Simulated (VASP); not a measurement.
# BiBrO (P4/nmm) in VASP: notebook

The runs below take BiBrO through single point, with PBEsol.

Program: VASP 6.6.1. These are calculated values, not measurements. Logs are shortened: lines on timing, memory, paths and dates and some standing lists are left out, and cuts for length are marked.

**1. The cell of the first run**

It takes space group P4/nmm (No. 129, tetragonal). Conventional cell: a = 3.906 Å, b = 3.906 Å, c = 8.281 Å, α = 90.00°, β = 90.00°, γ = 90.00°. Bi (site symmetry 4mm) has 4 O at 2.32 Å within 3.1 Å. Within 4.2 Å of Br (site symmetry 4mm) lie 5 Bi at 3.16 to 4.05 Å and 4 O at 3.41 Å and 8 Br at 3.85 to 3.91 Å. Within 3.1 Å of O (site symmetry -4m2) lie 4 Bi at 2.32 Å and 4 O at 2.76 Å.

**2. Single point, PBEsol**

INCAR reads:

```
PREC = Accurate
ENCUT = 520
EDIFF = 1E-6
ISMEAR = 0
SIGMA = 0.02
LREAL = F
LASPH = T
NELM = 60
ALGO = Normal
ISIF = 2
LWAVE = F
LCHARG = F
GGA = PS
NBANDS = 37
```

KPOINTS reads:

```
regular mesh
0
Gamma
  8 8 4
```

POSCAR reads:

```
BiBrO
1.0
    3.9059838519      0.0000000000      0.0000000000
    0.0000000000      3.9059838519      0.0000000000
    0.0000000000      0.0000000000      8.2811144831
Bi Br O
2 2 2
Direct
    0.0000000000      0.5000000000      0.1513860831
    0.5000000000      0.0000000000      0.8486139169
    0.0000000000      0.5000000000      0.6621620516
    0.5000000000      0.0000000000      0.3378379484
    0.0000000000      0.0000000000      0.0000000000
    0.5000000000      0.5000000000      0.0000000000
```

Potentials or basis: VASP PAW PBE potentials, release 64 (Bi_d, Br, O).

Launch:

```bash
> cat potpaw_PBE.64/Bi_d/POTCAR potpaw_PBE.64/Br/POTCAR potpaw_PBE.64/O/POTCAR > POTCAR
> mpirun -np 1 vasp_std > vasp.out
```

OUTCAR:

```text
PREC = Accurate
   ENCUT = 520
   EDIFF = 1E-6
   ISMEAR = 0
   LREAL = F
   LASPH = T
   NELM = 60
   ISIF = 2
   GGA = PS

 ion  position               nearest neighbor table
   1  0.000  0.500  0.151-   5 2.32   6 2.32   5 2.32   6 2.32   4 3.16   4 3.16   4 3.16   4 3.16
                             2 3.73   2 3.73   2 3.73   2 3.73
   2  0.500  0.000  0.849-   5 2.32   6 2.32   6 2.32   5 2.32   3 3.16   3 3.16   3 3.16   3 3.16
                             1 3.73   1 3.73   1 3.73   1 3.73
   3  0.000  0.500  0.662-   2 3.16   2 3.16   2 3.16   2 3.16
   4  0.500  0.000  0.338-   1 3.16   1 3.16   1 3.16   1 3.16
   5  0.000  0.000  0.000-   1 2.32   2 2.32   1 2.32   2 2.32
   6  0.500  0.500  0.000-   1 2.32   2 2.32   2 2.32   1 2.32

  LATTYP: Found a simple tetragonal cell.
 ALAT       =     3.9059838519
 C/A-ratio  =     2.1201097590

  Lattice vectors:

 A1 = (   3.9059838519,   0.0000000000,   0.0000000000)
 A2 = (   0.0000000000,   3.9059838519,   0.0000000000)
 A3 = (   0.0000000000,   0.0000000000,   8.2811144831)

Analysis of symmetry for initial positions (statically):
=====================================================================
 Subroutine PRICEL returns:
 Original cell was already a primitive cell.

 Routine SETGRP: Setting up the symmetry group for a
 simple tetragonal supercell.

 Subroutine GETGRP returns: Found 16 space group operations
 (whereof  8 operations were pure point group operations)
 out of a pool of 16 trial point group operations.

The static configuration has the point symmetry D_2d.
 The point group associated with its full space group is D_4h.

Analysis of symmetry for dynamics (positions and initial velocities):
=====================================================================
 Subroutine PRICEL returns:
 Original cell was already a primitive cell.

 Routine SETGRP: Setting up the symmetry group for a
 simple tetragonal supercell.

 Subroutine GETGRP returns: Found 16 space group operations
 (whereof  8 operations were pure point group operations)
 out of a pool of 16 trial point group operations.

The dynamic configuration has the point symmetry D_2d.
 The point group associated with its full space group is D_4h.

 Subroutine INISYM returns: Found 16 space group operations
 (whereof  8 operations are pure point group operations),
 and found     1 'primitive' translations

----------------------------------------------------------------------------------------

                                     Primitive cell

  volume of cell :     126.3426

  direct lattice vectors                    reciprocal lattice vectors
     3.905983852  0.000000000  0.000000000     0.256017443  0.000000000  0.000000000
     0.000000000  3.905983852  0.000000000     0.000000000  0.256017443  0.000000000
     0.000000000  0.000000000  8.281114483     0.000000000  0.000000000  0.120756693

  length of vectors
     3.905983852  3.905983852  8.281114483     0.256017443  0.256017443  0.120756693

  position of ions in fractional coordinates (direct lattice)
     0.000000000  0.500000000  0.151386083
     0.500000000  0.000000000  0.848613917
     0.000000000  0.500000000  0.662162052
     0.500000000  0.000000000  0.337837948
     0.000000000  0.000000000  0.000000000
     0.500000000  0.500000000  0.000000000

  ion indices of the primitive-cell ions
   primitive index   ion index
                 1           1
                 2           2
                 3           3
                 4           4
                 5           5
                 6           6

----------------------------------------------------------------------------------------

 KPOINTS: regular mesh

Automatic generation of k-mesh.
 Grid dimensions read from file:
 generate k-points for:    8    8    4

 Generating k-lattice:

  Cartesian coordinates                     Fractional coordinates (reciprocal lattice)
     0.032002180  0.000000000  0.000000000     0.125000000  0.000000000  0.000000000
     0.000000000  0.032002180  0.000000000     0.000000000  0.125000000  0.000000000
     0.000000000  0.000000000  0.030189173     0.000000000  0.000000000  0.250000000

  Length of vectors
     0.032002180  0.032002180  0.030189173

  Shift w.r.t. Gamma in fractional coordinates (k-lattice)
     0.000000000  0.000000000  0.000000000

 Subroutine IBZKPT returns following result:
 ===========================================

 Found     45 irreducible k-points:

 Following reciprocal coordinates:
            Coordinates               Weight
  0.000000  0.000000  0.000000      1.000000
  0.125000  0.000000  0.000000      4.000000
  0.250000  0.000000  0.000000      4.000000
  0.375000  0.000000  0.000000      4.000000
  0.500000  0.000000  0.000000      2.000000
  0.125000  0.125000  0.000000      4.000000
[... 16 lines left out ...]
  0.375000  0.125000  0.250000     16.000000
  0.500000  0.125000  0.250000      8.000000
 [... further k-points ...]
   k-points           NKPTS =     45   k-points in BZ     NKDIM =     45   number of bands    NBANDS=     37
   number of dos      NEDOS =    301   number of ions     NIONS =      6
   total plane-waves  NPLWV =  57600
   dimension x,y,z NGX =    30 NGY =   30 NGZ =   64
   dimension x,y,z NGXF=    60 NGYF=   60 NGZF=  128
   ions per type =               2   2   2
   NGX,Y,Z   is equivalent  to a cutoff of  12.77, 12.77, 12.85 a.u.
   NGXF,Y,Z  is equivalent  to a cutoff of  25.54, 25.54, 25.70 a.u.
 SYSTEM =  unknown system
   PREC   = accura    normal or accurate (medium, high low for compatibility)
   ISTART =      0    job   : 0-new  1-cont  2-samecut
   ICHARG =      2    charge: 1-file 2-atom 10-const
   ISPIN  =      1    spin polarized calculation?
   LNONCOLLINEAR =      F non collinear calculations
   LSORBIT =      F    spin-orbit coupling
   LASPH  =      T    aspherical Exc in radial PAW
   ENCUT  =  520.0 eV  38.22 Ry    6.18 a.u.   7.26  7.26 15.40*2*pi/ulx,y,z
   NELM   =     60;   NELMIN=  2; NELMDL= -5     # of ELM steps
   EDIFF  = 0.1E-05   stopping-criterion for ELM
   LREAL  =      F    real-space projection
   EDIFFG = 0.1E-04   stopping-criterion for IOM
   NSW    =      0    number of steps for IOM
   IBRION =     -1    ionic relax: 0-MD 1-quasi-New 2-CG
   NFREE  =      0    steps in history (QN), initial steepest desc. (CG)
   ISIF   =      2    stress and relaxation
   ISYM   =      2    0-nonsym 1-usesym 2-fastsym
   POTIM  = 0.5000    time-step for ionic-motion
   TEBEG  =    0.0;   TEEND  =   0.0 temperature during run
   PSTRESS=    0.0 pullay stress
   NELECT =      56.0000    total number of electrons
   NUPDOWN=      -1.0000    fix difference up-down
   EMIN   =  10.00;   EMAX   =-10.00  energy-range for DOS
   EFERMI =   0.00;   METHOD = LEGACY
   ISMEAR =     0;   SIGMA  =   0.02  broadening in eV -4-tet -1-fermi 0-gaus
   EFERMI_NEDOS =   21; number of points for ismear=-14 and -15
   IALGO  =     38    algorithm
   IMIX   =      4    mixing-type and parameters
     AMIX     =   0.40;   BMIX     =  1.00
     AMIX_MAG =   1.60;   BMIX_MAG =  1.00
  volume/ion in A,a.u.               =      21.06       142.10
  Fermi-wavevector in a.u.,A,eV,Ry     =   1.248210  2.358775 21.198256  1.558028
  Thomas-Fermi vector in A             =   2.382307
   LORBIT       =      0    0 simple, 1 ext, 2 COOP (PROOUT), +10 PAW based schemes
   GGA     = PS    functional components
   LHFCALC =     F    Hartree Fock is set to
   AEXX    =    0.0000 exact exchange contribution
   IVDW    =     0    specifies the selected vdW correction
   LEPSILON=     F    determine dielectric tensor
   LRPA    =     F    only Hartree local field effects (RPA)
 non-spin polarized calculation
 Gauss-broadening in eV      SIGMA  =   0.02
  energy-cutoff  :      520.00
  volume of cell :      126.34
 maximum number of plane-waves:      3428
 NGX is ok and might be reduce to    30
   NGX = 15   NGY = 15   NGZ = 31

 number of electron      56.0000005 magnetization

 Free energy of the ion-electron system (eV)
  ---------------------------------------------------
  ext. energy  EPLUGINS =         0.00000000
  ---------------------------------------------------
  free energy    TOTEN  =       -29.79712737 eV

  energy without entropy =      -29.79712737  energy(sigma->0) =      -29.79712737

 E-fermi :   4.0806     XC(G=0): -10.1168

 val. band max:        3.9025188991   @ k =   0.3750   0.0000   0.5000
 cond. band min:       6.0235871257   @ k =   0.0000   0.0000   0.5000
 fundamental gap:      2.1210682266
 Fermi energy:         4.0806085858

 k-point     1 :       0.0000    0.0000    0.0000
  band No.  band energies     occupation
      1     -18.2114      2.00000
      2     -18.0169      2.00000
      3     -18.0169      2.00000
      4     -18.0092      2.00000
      5     -18.0032      2.00000
      6     -17.9756      2.00000
[... 29 lines left out ...]
     36      11.9608      0.00000
     37      12.0204      0.00000

 k-point     2 :       0.1250    0.0000    0.0000
  band No.  band energies     occupation
      1     -18.2064      2.00000
      2     -18.0169      2.00000
      3     -18.0154      2.00000
      4     -18.0021      2.00000
      5     -18.0004      2.00000
      6     -17.9747      2.00000
[... 29 lines left out ...]
     36      12.1499      0.00000
     37      12.3082      0.00000

 k-point     3 :       0.2500    0.0000    0.0000
  band No.  band energies     occupation
      1     -18.1944      2.00000
      2     -18.0325      2.00000
      3     -18.0138      2.00000
      4     -18.0116      2.00000
      5     -17.9845      2.00000
      6     -17.9835      2.00000
[... 29 lines left out ...]
     36      12.5747      0.00000
     37      13.0376      0.00000

 k-point     4 :       0.3750    0.0000    0.0000
  band No.  band energies     occupation
      1     -18.1760      2.00000
      2     -18.0935      2.00000
      3     -18.0071      2.00000
      4     -18.0062      2.00000
      5     -17.9910      2.00000
      6     -17.9888      2.00000
[... 29 lines left out ...]
     36      12.8253      0.00000
     37      12.9191      0.00000
[... 683 lines left out ...]
      1     -18.1939      2.00000
      2     -18.0498      2.00000
      3     -18.0099      2.00000
      4     -18.0069      2.00000
      5     -17.9842      2.00000
      6     -17.9813      2.00000
[... 29 lines left out ...]
     36      12.7061      0.00000
     37      13.2243      0.00000

 k-point    23 :       0.3750    0.1250    0.2500
  band No.  band energies     occupation
      1     -18.1799      2.00000
      2     -18.1072      2.00000
      3     -18.0025      2.00000
      4     -17.9998      2.00000
      5     -17.9869      2.00000
      6     -17.9815      2.00000
[... 29 lines left out ...]
     36      12.9167      0.00000
     37      13.1636      0.00000

 k-point    24 :       0.5000    0.1250    0.2500
  band No.  band energies     occupation
      1     -18.1527      2.00000
      2     -18.1527      2.00000
      3     -17.9936      2.00000
      4     -17.9936      2.00000
      5     -17.9927      2.00000
      6     -17.9927      2.00000
[... 29 lines left out ...]
     36      12.6686      0.00000
     37      13.1750      0.00000

 [... further k-points ...]
[... 5 lines left out ...]
  --------------------------------------------------------------------------------------
  -------------------------------------------------------------------------------------
  Total        0.0790376      0.0790376      0.0923109      0.0000000     -0.0000000      0.0000000
  in kB        1.0022934      1.0022934      1.1706147      0.0000000     -0.0000000      0.0000000
  external PRESSURE =       1.0584005 kB  Pullay stress =       0.0000000 kB

 VOLUME and BASIS-vectors are now :
 -----------------------------------------------------------------------------
  energy-cutoff  :      520.00
  volume of cell :      126.34
      direct lattice vectors                 reciprocal lattice vectors
     3.905983852  0.000000000  0.000000000     0.256017443  0.000000000  0.000000000
     0.000000000  3.905983852  0.000000000     0.000000000  0.256017443  0.000000000
     0.000000000  0.000000000  8.281114483     0.000000000  0.000000000  0.120756693

 POSITION                                       TOTAL-FORCE (eV/Angst)
 -----------------------------------------------------------------------------------
      0.00000      1.95299      1.25365         0.000000     -0.000000      0.048667
      1.95299      0.00000      7.02747        -0.000000      0.000000     -0.048667
      0.00000      1.95299      5.48344         0.000000     -0.000000     -0.003144
      1.95299      0.00000      2.79767         0.000000      0.000000      0.003144
      0.00000      0.00000      0.00000         0.000000      0.000000     -0.000000
      1.95299      1.95299      0.00000        -0.000000     -0.000000     -0.000000
 -----------------------------------------------------------------------------------
    total drift:                                0.000000      0.000000      0.000000

  FREE ENERGIE OF THE ION-ELECTRON SYSTEM (eV)
  ---------------------------------------------------
  free  energy   TOTEN  =       -29.7971273746 eV

  energy  without entropy=      -29.7971273746  energy(sigma->0) =      -29.79712737
```

Run time: 2.2 min. Hardware: 1 thread of Oxide Virtual Turin-like, shared host; peak memory 0.3 GiB.

Results:

```yaml
Free_energy: -29.7971 eV
Pressure: 0.1 GPa
Largest_force: 0.049 eV/Å
Band_gap_on_the_k_mesh: 2.12 eV, indirect (least direct gap 2.34 eV)
```

Forces on the atoms (eV/Å):
```
Bi   0.000  0.000  0.049
Bi   0.000  0.000 -0.049
Br   0.000  0.000 -0.003
Br   0.000  0.000  0.003
O    0.000  0.000  0.000
O    0.000  0.000  0.000
```

Levels at points of the mesh, in eV from the valence-band top:
| k point | band 26 | band 27 | band 28 | band 29 | band 30 | band 31 |
| --- | --- | --- | --- | --- | --- | --- |
| (0.00, 0.00, 0.00) | -0.87 | -0.87 | -0.72 | 2.30 | 3.14 | 4.94 |
| (0.50, 0.00, 0.00) | -0.56 | -0.14 | -0.14 | 4.28 | 4.28 | 4.86 |
| (0.50, 0.50, 0.00) | -0.95 | -0.81 | -0.81 | 3.37 | 3.37 | 5.04 |
| (0.00, 0.00, 0.50) | -0.57 | -0.57 | -0.22 | 2.12 | 2.49 | 4.79 |
| (0.50, 0.00, 0.50) | -0.56 | -0.12 | -0.12 | 4.13 | 4.13 | 4.90 |
| (0.50, 0.50, 0.50) | -1.08 | -0.95 | -0.95 | 3.96 | 3.96 | 5.26 |

Caveat: the PAW data sets were made with another functional, which shifts forces and pressure a little; spin-orbit coupling is left out, which moves the levels of the heavy elements.

(Continued in part 2 of 2.)
